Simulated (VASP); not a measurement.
# CsAu (Pm-3m) in VASP: further runs

The runs below take CsAu through single point, relaxation of cell and atoms, with PBE.

Everything below comes from runs of VASP 6.6.1. Logs are shortened: lines on timing, memory, paths and dates and some standing lists are left out, and cuts for length are marked.

## Step 1: The structure

The structure is cubic, space group Pm-3m (No. 221). The conventional cell has a = 4.373 Å, b = 4.373 Å, c = 4.373 Å, α = 90.00°, β = 90.00°, γ = 90.00°. Around Cs (site symmetry m-3m) lie 8 Au at 3.79 Å. Au (site symmetry m-3m) is surrounded by 8 Cs at 3.79 Å.

## Step 2: Single point, PBE

INCAR

```
PREC = Accurate
ENCUT = 520
EDIFF = 1E-6
ISMEAR = 0
SIGMA = 0.02
LREAL = F
LASPH = T
NELM = 80
ALGO = Normal
ISIF = 2
LWAVE = F
LCHARG = F
GGA = PE
NBANDS = 17
```

KPOINTS

```
regular mesh
0
Gamma
  6 6 6
```

POSCAR

```
CsAu
1.0
    4.3728817936      0.0000000000      0.0000000000
    0.0000000000      4.3728817936      0.0000000000
    0.0000000000      0.0000000000      4.3728817936
Cs Au
1 1
Direct
    0.5000000000      0.5000000000      0.5000000000
    0.0000000000      0.0000000000      0.0000000000
```

Potentials or basis: VASP PAW PBE potentials, release 64 (Cs_sv, Au).

Launch:

```console
cat potpaw_PBE.64/Cs_sv/POTCAR potpaw_PBE.64/Au/POTCAR > POTCAR
mpirun -np 1 vasp_std > vasp.out
```

OUTCAR:

```text
PREC = Accurate
   ENCUT = 520
   EDIFF = 1E-6
   ISMEAR = 0
   LREAL = F
   LASPH = T
   NELM = 80
   ISIF = 2
   GGA = PE

 ion  position               nearest neighbor table
   1  0.500  0.500  0.500-
   2  0.000  0.000  0.000-

  LATTYP: Found a simple cubic cell.
 ALAT       =     4.3728817936

  Lattice vectors:

 A1 = (   4.3728817936,   0.0000000000,   0.0000000000)
 A2 = (   0.0000000000,   4.3728817936,   0.0000000000)
 A3 = (   0.0000000000,   0.0000000000,   4.3728817936)

Analysis of symmetry for initial positions (statically):
=====================================================================
 Subroutine PRICEL returns:
 Original cell was already a primitive cell.

 Routine SETGRP: Setting up the symmetry group for a
 simple cubic supercell.

 Subroutine GETGRP returns: Found 48 space group operations
 (whereof 48 operations were pure point group operations)
 out of a pool of 48 trial point group operations.

The static configuration has the point symmetry O_h .

Analysis of symmetry for dynamics (positions and initial velocities):
=====================================================================
 Subroutine PRICEL returns:
 Original cell was already a primitive cell.

 Routine SETGRP: Setting up the symmetry group for a
 simple cubic supercell.

 Subroutine GETGRP returns: Found 48 space group operations
 (whereof 48 operations were pure point group operations)
 out of a pool of 48 trial point group operations.

The dynamic configuration has the point symmetry O_h .

 Subroutine INISYM returns: Found 48 space group operations
 (whereof 48 operations are pure point group operations),
 and found     1 'primitive' translations

----------------------------------------------------------------------------------------

                                     Primitive cell

  volume of cell :      83.6187

  direct lattice vectors                    reciprocal lattice vectors
     4.372881794  0.000000000  0.000000000     0.228682148  0.000000000  0.000000000
     0.000000000  4.372881794  0.000000000     0.000000000  0.228682148  0.000000000
     0.000000000  0.000000000  4.372881794     0.000000000  0.000000000  0.228682148

  length of vectors
     4.372881794  4.372881794  4.372881794     0.228682148  0.228682148  0.228682148

  position of ions in fractional coordinates (direct lattice)
     0.500000000  0.500000000  0.500000000
     0.000000000  0.000000000  0.000000000

  ion indices of the primitive-cell ions
   primitive index   ion index
                 1           1
                 2           2

----------------------------------------------------------------------------------------

 KPOINTS: regular mesh

Automatic generation of k-mesh.
 Grid dimensions read from file:
 generate k-points for:    6    6    6

 Generating k-lattice:

  Cartesian coordinates                     Fractional coordinates (reciprocal lattice)
     0.038113691  0.000000000  0.000000000     0.166666667  0.000000000  0.000000000
     0.000000000  0.038113691  0.000000000     0.000000000  0.166666667  0.000000000
     0.000000000  0.000000000  0.038113691     0.000000000  0.000000000  0.166666667

  Length of vectors
     0.038113691  0.038113691  0.038113691

  Shift w.r.t. Gamma in fractional coordinates (k-lattice)
     0.000000000  0.000000000  0.000000000

 Subroutine IBZKPT returns following result:
 ===========================================

 Found     20 irreducible k-points:

 Following reciprocal coordinates:
            Coordinates               Weight
  0.000000  0.000000  0.000000      1.000000
  0.166667  0.000000  0.000000      6.000000
  0.333333  0.000000  0.000000      6.000000
  0.500000  0.000000  0.000000      3.000000
  0.166667  0.166667  0.000000     12.000000
  0.333333  0.166667  0.000000     24.000000
[... 12 lines left out ...]
  0.500000  0.500000  0.333333      6.000000
  0.500000  0.500000  0.500000      1.000000
   k-points           NKPTS =     20   k-points in BZ     NKDIM =     20   number of bands    NBANDS=     17
   number of dos      NEDOS =    301   number of ions     NIONS =      2
   total plane-waves  NPLWV =  46656
   dimension x,y,z NGX =    36 NGY =   36 NGZ =   36
   dimension x,y,z NGXF=    72 NGYF=   72 NGZF=   72
   ions per type =               1   1
   NGX,Y,Z   is equivalent  to a cutoff of  13.69, 13.69, 13.69 a.u.
   NGXF,Y,Z  is equivalent  to a cutoff of  27.37, 27.37, 27.37 a.u.
 SYSTEM =  unknown system
   PREC   = accura    normal or accurate (medium, high low for compatibility)
   ISTART =      0    job   : 0-new  1-cont  2-samecut
   ICHARG =      2    charge: 1-file 2-atom 10-const
   ISPIN  =      1    spin polarized calculation?
   LNONCOLLINEAR =      F non collinear calculations
   LSORBIT =      F    spin-orbit coupling
   LASPH  =      T    aspherical Exc in radial PAW
   ENCUT  =  520.0 eV  38.22 Ry    6.18 a.u.   8.13  8.13  8.13*2*pi/ulx,y,z
   NELM   =     80;   NELMIN=  2; NELMDL= -5     # of ELM steps
   EDIFF  = 0.1E-05   stopping-criterion for ELM
   LREAL  =      F    real-space projection
   EDIFFG = 0.1E-04   stopping-criterion for IOM
   NSW    =      0    number of steps for IOM
   IBRION =     -1    ionic relax: 0-MD 1-quasi-New 2-CG
   NFREE  =      0    steps in history (QN), initial steepest desc. (CG)
   ISIF   =      2    stress and relaxation
   ISYM   =      2    0-nonsym 1-usesym 2-fastsym
   POTIM  = 0.5000    time-step for ionic-motion
   TEBEG  =    0.0;   TEEND  =   0.0 temperature during run
   PSTRESS=    0.0 pullay stress
   NELECT =      20.0000    total number of electrons
   NUPDOWN=      -1.0000    fix difference up-down
   EMIN   =  10.00;   EMAX   =-10.00  energy-range for DOS
   EFERMI =   0.00;   METHOD = LEGACY
   ISMEAR =     0;   SIGMA  =   0.02  broadening in eV -4-tet -1-fermi 0-gaus
   EFERMI_NEDOS =   21; number of points for ismear=-14 and -15
   IALGO  =     38    algorithm
   IMIX   =      4    mixing-type and parameters
     AMIX     =   0.40;   BMIX     =  1.00
     AMIX_MAG =   1.60;   BMIX_MAG =  1.00
  volume/ion in A,a.u.               =      41.81       282.14
  Fermi-wavevector in a.u.,A,eV,Ry     =   1.016211  1.920360 14.050521  1.032684
  Thomas-Fermi vector in A             =   2.149541
   LORBIT       =      0    0 simple, 1 ext, 2 COOP (PROOUT), +10 PAW based schemes
   GGA     = PE    functional components
   LHFCALC =     F    Hartree Fock is set to
   AEXX    =    0.0000 exact exchange contribution
   IVDW    =     0    specifies the selected vdW correction
   LEPSILON=     F    determine dielectric tensor
   LRPA    =     F    only Hartree local field effects (RPA)
 non-spin polarized calculation
 Gauss-broadening in eV      SIGMA  =   0.02
  energy-cutoff  :      520.00
  volume of cell :       83.62
 maximum number of plane-waves:      2301
 NGX is ok and might be reduce to    36
   NGX = 17   NGY = 17   NGZ = 17

 number of electron      20.0000000 magnetization

 Free energy of the ion-electron system (eV)
  ---------------------------------------------------
  ext. energy  EPLUGINS =         0.00000000
  ---------------------------------------------------
  free energy    TOTEN  =        -4.71695495 eV

  energy without entropy =       -4.71695495  energy(sigma->0) =       -4.71695495

 E-fermi :   1.7289     XC(G=0):  -8.2014

 val. band max:        1.5343394384   @ k =   0.5000   0.5000   0.5000
 cond. band min:       2.6015019098   @ k =   0.5000   0.0000   0.0000
 fundamental gap:      1.0671624713
 Fermi energy:         1.7289216395

 k-point     1 :       0.0000    0.0000    0.0000
  band No.  band energies     occupation
      1     -19.9813      2.00000
      2      -6.5865      2.00000
      3      -6.5865      2.00000
      4      -6.5865      2.00000
      5      -1.2738      2.00000
      6      -0.7455      2.00000
[... 9 lines left out ...]
     16       9.4412      0.00000
     17       9.4412      0.00000

 k-point     2 :       0.1667    0.0000    0.0000
  band No.  band energies     occupation
      1     -19.9716      2.00000
      2      -6.7663      2.00000
      3      -6.5762      2.00000
      4      -6.5762      2.00000
      5      -0.9474      2.00000
      6      -0.7255      2.00000
[... 9 lines left out ...]
     16       9.4132      0.00000
     17      10.2258      0.00000

 k-point     3 :       0.3333    0.0000    0.0000
  band No.  band energies     occupation
      1     -19.9522      2.00000
      2      -7.0883      2.00000
      3      -6.5554      2.00000
      4      -6.5554      2.00000
      5      -0.6849      2.00000
      6      -0.5366      2.00000
[... 9 lines left out ...]
     16       9.3568      0.00000
     17      11.0400      0.00000

 k-point     4 :       0.5000    0.0000    0.0000
  band No.  band energies     occupation
      1     -19.9424      2.00000
      2      -7.2347      2.00000
      3      -6.5449      2.00000
      4      -6.5449      2.00000
      5      -0.6642      2.00000
      6      -0.4578      2.00000
[... 9 lines left out ...]
     16      10.3073      0.00000
     17      10.6524      0.00000
[... 263 lines left out ...]
      1     -19.8894      2.00000
      2      -7.0413      2.00000
      3      -6.8956      2.00000
      4      -6.8951      2.00000
      5      -0.5456      2.00000
      6      -0.4897      2.00000
[... 9 lines left out ...]
     16       9.2876      0.00000
     17      10.9664      0.00000

 k-point    19 :       0.5000    0.5000    0.3333
  band No.  band energies     occupation
      1     -19.8805      2.00000
      2      -7.0186      2.00000
      3      -7.0186      2.00000
      4      -6.8795      2.00000
      5      -0.4741      2.00000
      6      -0.4568      2.00000
[... 9 lines left out ...]
     16       9.7267      0.00000
     17      10.7688      0.00000

 k-point    20 :       0.5000    0.5000    0.5000
  band No.  band energies     occupation
      1     -19.8717      2.00000
      2      -7.0034      2.00000
      3      -7.0034      2.00000
      4      -7.0034      2.00000
      5      -0.4210      2.00000
      6      -0.4210      2.00000
[... 9 lines left out ...]
     16      10.2157      0.00000
     17      10.8200      0.00000

------------------------ aborting loop because EDIFF is reached ----------------------------------------

  FORCE on cell =-STRESS in cart. coord.  units (eV):
  Direction    XX          YY          ZZ          XY          YZ          ZX
  --------------------------------------------------------------------------------------
  -------------------------------------------------------------------------------------
  Total        0.0102118      0.0102118      0.0102118      0.0000000      0.0000000      0.0000000
  in kB        0.1956635      0.1956635      0.1956635      0.0000000      0.0000000      0.0000000
  external PRESSURE =       0.1956635 kB  Pullay stress =       0.0000000 kB

 VOLUME and BASIS-vectors are now :
 -----------------------------------------------------------------------------
  energy-cutoff  :      520.00
  volume of cell :       83.62
      direct lattice vectors                 reciprocal lattice vectors
     4.372881794  0.000000000  0.000000000     0.228682148  0.000000000  0.000000000
     0.000000000  4.372881794  0.000000000     0.000000000  0.228682148  0.000000000
     0.000000000  0.000000000  4.372881794     0.000000000  0.000000000  0.228682148

 POSITION                                       TOTAL-FORCE (eV/Angst)
 -----------------------------------------------------------------------------------
      2.18644      2.18644      2.18644         0.000000      0.000000      0.000000
      0.00000      0.00000      0.00000         0.000000      0.000000      0.000000
 -----------------------------------------------------------------------------------
    total drift:                                0.000000      0.000000      0.000000

  FREE ENERGIE OF THE ION-ELECTRON SYSTEM (eV)
  ---------------------------------------------------
  free  energy   TOTEN  =        -4.7169549471 eV

  energy  without entropy=       -4.7169549471  energy(sigma->0) =       -4.71695495
```

It took 10 s on 1 thread of Intel Xeon 6975P-C (Granite Rapids), shared host; peak memory 0.2 GiB.

Results:

- Free energy: -4.7170 eV
- Pressure: 0.0 GPa
- Band gap on the k mesh: 1.07 eV, indirect (least direct gap 1.77 eV)

Caveat: spin-orbit coupling is left out, which moves the levels of the heavy elements. Expect the measured gap to be larger: semilocal functionals such as PBE lack the derivative discontinuity.

(Part 1 of 2 ends here.)
